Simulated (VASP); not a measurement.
# MgSc (Fm-3m) in VASP: single point with PBEsol

Aim: the single point of MgSc with PBEsol.

All numbers are computed with VASP 6.6.1; they aren't measurements. Logs are shortened: lines on timing, memory, paths and dates and some standing lists are left out, and cuts for length are marked.

### 1 The cell of the first run

Symmetry: Fm-3m, No. 225, cubic system. Conventional cell: a = 5.709 Å, b = 5.709 Å, c = 5.709 Å, α = 90.00°, β = 90.00°, γ = 90.00°. Mg (site symmetry m-3m) has 6 Sc at 2.85 Å within 3.8 Å. Sc (site symmetry m-3m) has 6 Mg at 2.85 Å within 3.8 Å.

### 2 Single point, PBEsol

The input, INCAR:

```
PREC     = Accurate       # precision mode
ENCUT    = 520            # plane-wave cutoff, eV
EDIFF    = 1E-6           # SCF threshold, eV
ISMEAR   = 0              # smearing method
SIGMA    = 0.15           # smearing width, eV
LREAL    = F              # projectors in reciprocal space
LASPH    = T              # aspherical terms in the spheres
NELM     = 80             # most SCF steps
ALGO     = Fast           # electronic algorithm
ISIF     = 2              # what is computed and relaxed
LWAVE    = F              # write WAVECAR
LCHARG   = F              # write CHGCAR
GGA      = PS             # functional
NBANDS   = 14             # bands
```

The input, KPOINTS:

```
regular mesh
0
Gamma
  14 14 14
```

The input, POSCAR:

```
MgSc
1.0
    3.8060069878      0.9515017470      0.9515017470
    0.9515017470      3.8060069878      0.9515017470
    0.9515017470      0.9515017470      3.8060069878
Mg Sc
1 1
Direct
    0.0000000000      0.0000000000      0.0000000000
    0.5000000000      0.5000000000      0.5000000000
```

Potentials or basis: VASP PAW PBE potentials, release 64 (Mg, Sc_sv).

Launch:

```sh
$ cat potpaw_PBE.64/Mg/POTCAR potpaw_PBE.64/Sc_sv/POTCAR > POTCAR
$ mpirun -np 1 vasp_std > vasp.out
```

OUTCAR:

```text
PREC = Accurate
   ENCUT = 520
   EDIFF = 1E-6
   ISMEAR = 0
   LREAL = F
   LASPH = T
   NELM = 80
   ISIF = 2
   GGA = PS

 ion  position               nearest neighbor table
   1  0.000  0.000  0.000-   2 2.85   2 2.85   2 2.85   2 2.85   2 2.85   2 2.85
   2  0.500  0.500  0.500-   1 2.85   1 2.85   1 2.85   1 2.85   1 2.85   1 2.85

  LATTYP: Found a face centered cubic cell.
 ALAT       =     5.7090104817

  Lattice vectors:

 A1 = (   3.8060069878,   0.9515017470,   0.9515017470)
 A2 = (   0.9515017470,   3.8060069878,   0.9515017470)
 A3 = (   0.9515017470,   0.9515017470,   3.8060069878)

Analysis of symmetry for initial positions (statically):
=====================================================================
 Subroutine PRICEL returns:
 Original cell was already a primitive cell.

 Routine SETGRP: Setting up the symmetry group for a
 face centered cubic supercell.

 Subroutine GETGRP returns: Found 48 space group operations
 (whereof 48 operations were pure point group operations)
 out of a pool of 48 trial point group operations.

The static configuration has the point symmetry O_h .

Analysis of symmetry for dynamics (positions and initial velocities):
=====================================================================
 Subroutine PRICEL returns:
 Original cell was already a primitive cell.

 Routine SETGRP: Setting up the symmetry group for a
 face centered cubic supercell.

 Subroutine GETGRP returns: Found 48 space group operations
 (whereof 48 operations were pure point group operations)
 out of a pool of 48 trial point group operations.

The dynamic configuration has the point symmetry O_h .

 Subroutine INISYM returns: Found 48 space group operations
 (whereof 48 operations are pure point group operations),
 and found     1 'primitive' translations

----------------------------------------------------------------------------------------

                                     Primitive cell

  volume of cell :      46.5182

  direct lattice vectors                    reciprocal lattice vectors
     3.806006988  0.951501747  0.951501747     0.291936172 -0.058387234 -0.058387234
     0.951501747  3.806006988  0.951501747    -0.058387234  0.291936172 -0.058387234
     0.951501747  0.951501747  3.806006988    -0.058387234 -0.058387234  0.291936172

  length of vectors
     4.036880025  4.036880025  4.036880025     0.303388970  0.303388970  0.303388970

  position of ions in fractional coordinates (direct lattice)
     0.000000000  0.000000000  0.000000000
     0.500000000  0.500000000  0.500000000

  ion indices of the primitive-cell ions
   primitive index   ion index
                 1           1
                 2           2

----------------------------------------------------------------------------------------

 KPOINTS: regular mesh

Automatic generation of k-mesh.
 Grid dimensions read from file:
 generate k-points for:   14   14   14

 Generating k-lattice:

  Cartesian coordinates                     Fractional coordinates (reciprocal lattice)
     0.020852584 -0.004170517 -0.004170517     0.071428571  0.000000000  0.000000000
    -0.004170517  0.020852584 -0.004170517     0.000000000  0.071428571  0.000000000
    -0.004170517 -0.004170517  0.020852584     0.000000000  0.000000000  0.071428571

  Length of vectors
     0.021670641  0.021670641  0.021670641

  Shift w.r.t. Gamma in fractional coordinates (k-lattice)
     0.000000000  0.000000000  0.000000000

 Subroutine IBZKPT returns following result:
 ===========================================

 Found    104 irreducible k-points:

 Following reciprocal coordinates:
            Coordinates               Weight
  0.000000  0.000000  0.000000      1.000000
  0.071429  0.000000  0.000000      8.000000
  0.142857  0.000000  0.000000      8.000000
  0.214286  0.000000  0.000000      8.000000
  0.285714  0.000000  0.000000      8.000000
  0.357143  0.000000  0.000000      8.000000
[... 16 lines left out ...]
  0.214286  0.142857  0.000000     24.000000
  0.285714  0.142857  0.000000     24.000000
 [... further k-points ...]
   k-points           NKPTS =    104   k-points in BZ     NKDIM =    104   number of bands    NBANDS=     14
   number of dos      NEDOS =    301   number of ions     NIONS =      2
   total plane-waves  NPLWV =  27000
   dimension x,y,z NGX =    30 NGY =   30 NGZ =   30
   dimension x,y,z NGXF=    60 NGYF=   60 NGZF=   60
   ions per type =               1   1
   NGX,Y,Z   is equivalent  to a cutoff of  12.35, 12.35, 12.35 a.u.
   NGXF,Y,Z  is equivalent  to a cutoff of  24.71, 24.71, 24.71 a.u.
 SYSTEM =  unknown system
   PREC   = accura    normal or accurate (medium, high low for compatibility)
   ISTART =      0    job   : 0-new  1-cont  2-samecut
   ICHARG =      2    charge: 1-file 2-atom 10-const
   ISPIN  =      1    spin polarized calculation?
   LNONCOLLINEAR =      F non collinear calculations
   LSORBIT =      F    spin-orbit coupling
   LASPH  =      T    aspherical Exc in radial PAW
   ENCUT  =  520.0 eV  38.22 Ry    6.18 a.u.   7.51  7.51  7.51*2*pi/ulx,y,z
   NELM   =     80;   NELMIN=  2; NELMDL= -5     # of ELM steps
   EDIFF  = 0.1E-05   stopping-criterion for ELM
   LREAL  =      F    real-space projection
   EDIFFG = 0.1E-04   stopping-criterion for IOM
   NSW    =      0    number of steps for IOM
   IBRION =     -1    ionic relax: 0-MD 1-quasi-New 2-CG
   NFREE  =      0    steps in history (QN), initial steepest desc. (CG)
   ISIF   =      2    stress and relaxation
   ISYM   =      2    0-nonsym 1-usesym 2-fastsym
   POTIM  = 0.5000    time-step for ionic-motion
   TEBEG  =    0.0;   TEEND  =   0.0 temperature during run
   PSTRESS=    0.0 pullay stress
   NELECT =      13.0000    total number of electrons
   NUPDOWN=      -1.0000    fix difference up-down
   EMIN   =  10.00;   EMAX   =-10.00  energy-range for DOS
   EFERMI =   0.00;   METHOD = LEGACY
   ISMEAR =     0;   SIGMA  =   0.15  broadening in eV -4-tet -1-fermi 0-gaus
   EFERMI_NEDOS =   21; number of points for ismear=-14 and -15
   IALGO  =     68    algorithm
   IMIX   =      4    mixing-type and parameters
     AMIX     =   0.40;   BMIX     =  1.00
     AMIX_MAG =   1.60;   BMIX_MAG =  1.00
  volume/ion in A,a.u.               =      23.26       156.96
  Fermi-wavevector in a.u.,A,eV,Ry     =   1.070324  2.022618 15.586734  1.145593
  Thomas-Fermi vector in A             =   2.206030
   LORBIT       =      0    0 simple, 1 ext, 2 COOP (PROOUT), +10 PAW based schemes
   GGA     = PS    functional components
   LHFCALC =     F    Hartree Fock is set to
   AEXX    =    0.0000 exact exchange contribution
   IVDW    =     0    specifies the selected vdW correction
   LEPSILON=     F    determine dielectric tensor
   LRPA    =     F    only Hartree local field effects (RPA)
 non-spin polarized calculation
 RMM-DIIS sequential band-by-band and
 Gauss-broadening in eV      SIGMA  =   0.15
  energy-cutoff  :      520.00
  volume of cell :       46.52
 maximum number of plane-waves:      1275
   NGX = 15   NGY = 15   NGZ = 15

 number of electron      12.9999996 magnetization

 Free energy of the ion-electron system (eV)
  ---------------------------------------------------
  ext. energy  EPLUGINS =         0.00000000
  ---------------------------------------------------
  free energy    TOTEN  =        -7.35739469 eV

  energy without entropy =       -7.33808921  energy(sigma->0) =       -7.34774195

 E-fermi :   3.0052     XC(G=0):  -9.3580

 val. band max:        3.0036056827   @ k =   0.2857   0.1429   0.0000
 cond. band min:       3.0193543904   @ k =  -0.2143   0.0714   0.0000
 fundamental gap:      0.0157487077
 Fermi energy:         3.0052345388

 k-point     1 :       0.0000    0.0000    0.0000
  band No.  band energies     occupation
      1     -46.5458      2.00000
      2     -25.2599      2.00000
      3     -25.2599      2.00000
      4     -25.2599      2.00000
      5      -2.8816      2.00000
      6       3.8715      0.00000
      7       3.8715      0.00000
      8       3.8715      0.00000
      9       4.3175      0.00000
     10       4.3175      0.00000
     11       9.7458      0.00000
     12       9.7458      0.00000
     13       9.7458      0.00000
     14      11.4181      0.00000

 k-point     2 :       0.0714    0.0000    0.0000
  band No.  band energies     occupation
      1     -46.5456      2.00000
      2     -25.2623      2.00000
      3     -25.2603      2.00000
      4     -25.2603      2.00000
      5      -2.8038      2.00000
      6       3.7897      0.00000
      7       3.8961      0.00000
      8       3.8961      0.00000
      9       4.2897      0.00000
     10       4.2897      0.00000
     11       9.4127      0.00000
     12       9.8131      0.00000
     13       9.8131      0.00000
     14      11.3749      0.00000

 k-point     3 :       0.1429    0.0000    0.0000
  band No.  band energies     occupation
      1     -46.5451      2.00000
      2     -25.2691      2.00000
      3     -25.2613      2.00000
      4     -25.2613      2.00000
      5      -2.5727      2.00000
      6       3.5525      0.00000
      7       3.9124      0.00000
      8       3.9124      0.00000
      9       4.2771      0.00000
     10       4.2771      0.00000
     11       8.6278      0.00000
     12       9.9776      0.00000
     13       9.9776      0.00000
     14      11.2771      0.00000

 k-point     4 :       0.2143    0.0000    0.0000
  band No.  band energies     occupation
      1     -46.5444      2.00000
      2     -25.2789      2.00000
      3     -25.2629      2.00000
      4     -25.2629      2.00000
      5      -2.1948      2.00000
      6       3.1739      0.11175
      7       3.8120      0.00000
      8       3.8120      0.00000
      9       4.4152      0.00000
     10       4.4152      0.00000
     11       7.7317      0.00000
     12      10.1381      0.00000
     13      10.1381      0.00000
     14      11.0389      0.00000

 k-point     5 :       0.2857    0.0000    0.0000
  band No.  band energies     occupation
      1     -46.5436      2.00000
      2     -25.2897      2.00000
      3     -25.2646      2.00000
      4     -25.2646      2.00000
      5      -1.6816      2.00000
      6       2.6594      1.99889
      7       3.6562      0.00000
      8       3.6562      0.00000
      9       4.6595      0.00000
     10       4.6595      0.00000
     11       6.9285      0.00000
[... 276 lines left out ...]
 k-point    22 :       0.1429    0.1429    0.0000
  band No.  band energies     occupation
      1     -46.5449      2.00000
      2     -25.2691      2.00000
      3     -25.2633      2.00000
      4     -25.2633      2.00000
      5      -2.4723      2.00000
      6       3.5619      0.00000
      7       3.8967      0.00000
      8       3.9838      0.00000
      9       3.9838      0.00000
     10       4.4166      0.00000
     11       9.1844      0.00000
     12       9.1844      0.00000
     13       9.7531      0.00000
     14      11.2354      0.00000

 k-point    23 :       0.2143    0.1429    0.0000
  band No.  band energies     occupation
      1     -46.5443      2.00000
      2     -25.2753      2.00000
      3     -25.2651      2.00000
      4     -25.2647      2.00000
      5      -2.1977      2.00000
      6       3.3551      0.00097
      7       3.6598      0.00000
      8       4.0033      0.00000
      9       4.1194      0.00000
     10       4.5030      0.00000
     11       8.4545      0.00000
     12       8.9531      0.00000
     13      10.1135      0.00000
     14      11.2896      0.00000

 k-point    24 :       0.2857    0.1429    0.0000
  band No.  band energies     occupation
      1     -46.5436      2.00000
      2     -25.2840      2.00000
      3     -25.2669      2.00000
      4     -25.2665      2.00000
      5      -1.7828      2.00000
      6       3.0036      1.01225
      7       3.4372      0.00005
      8       3.9178      0.00000
      9       4.3369      0.00000
     10       4.7010      0.00000
     11       7.5197      0.00000
     12       8.7846      0.00000
     13      10.4202      0.00000
     14      10.6869      0.00000

 [... further k-points ...]

------------------------ aborting loop because EDIFF is reached ----------------------------------------

  FORCE on cell =-STRESS in cart. coord.  units (eV):
  Direction    XX          YY          ZZ          XY          YZ          ZX
  --------------------------------------------------------------------------------------
  -------------------------------------------------------------------------------------
  Total        0.8221278      0.8221278      0.8221278      0.0000000      0.0000000      0.0000000
  in kB       28.3157054     28.3157054     28.3157054      0.0000000      0.0000000      0.0000000
  external PRESSURE =      28.3157054 kB  Pullay stress =       0.0000000 kB

 VOLUME and BASIS-vectors are now :
 -----------------------------------------------------------------------------
  energy-cutoff  :      520.00
  volume of cell :       46.52
      direct lattice vectors                 reciprocal lattice vectors
     3.806006988  0.951501747  0.951501747     0.291936172 -0.058387234 -0.058387234
     0.951501747  3.806006988  0.951501747    -0.058387234  0.291936172 -0.058387234
     0.951501747  0.951501747  3.806006988    -0.058387234 -0.058387234  0.291936172

 POSITION                                       TOTAL-FORCE (eV/Angst)
 -----------------------------------------------------------------------------------
      0.00000      0.00000      0.00000         0.000000      0.000000     -0.000000
      2.85451      2.85451      2.85451        -0.000000     -0.000000      0.000000
 -----------------------------------------------------------------------------------
    total drift:                                0.000000      0.000000      0.000000

  FREE ENERGIE OF THE ION-ELECTRON SYSTEM (eV)
  ---------------------------------------------------
  free  energy   TOTEN  =        -7.3573946854 eV

  energy  without entropy=       -7.3380892111  energy(sigma->0) =       -7.34774195
```

It took 74 s on 1 thread of Intel Xeon Platinum 8375C at 2.90GHz (Ice Lake), shared host; peak memory 0.21 GiB.

Results:

```yaml
Free_energy: -7.3574 eV
Pressure: 2.8 GPa
Band_gap_on_the_k_mesh: zero (an odd number of electrons rules out a gap without spin polarisation)
```

Caveat: the PAW data sets were made with another functional, which shifts forces and pressure a little.
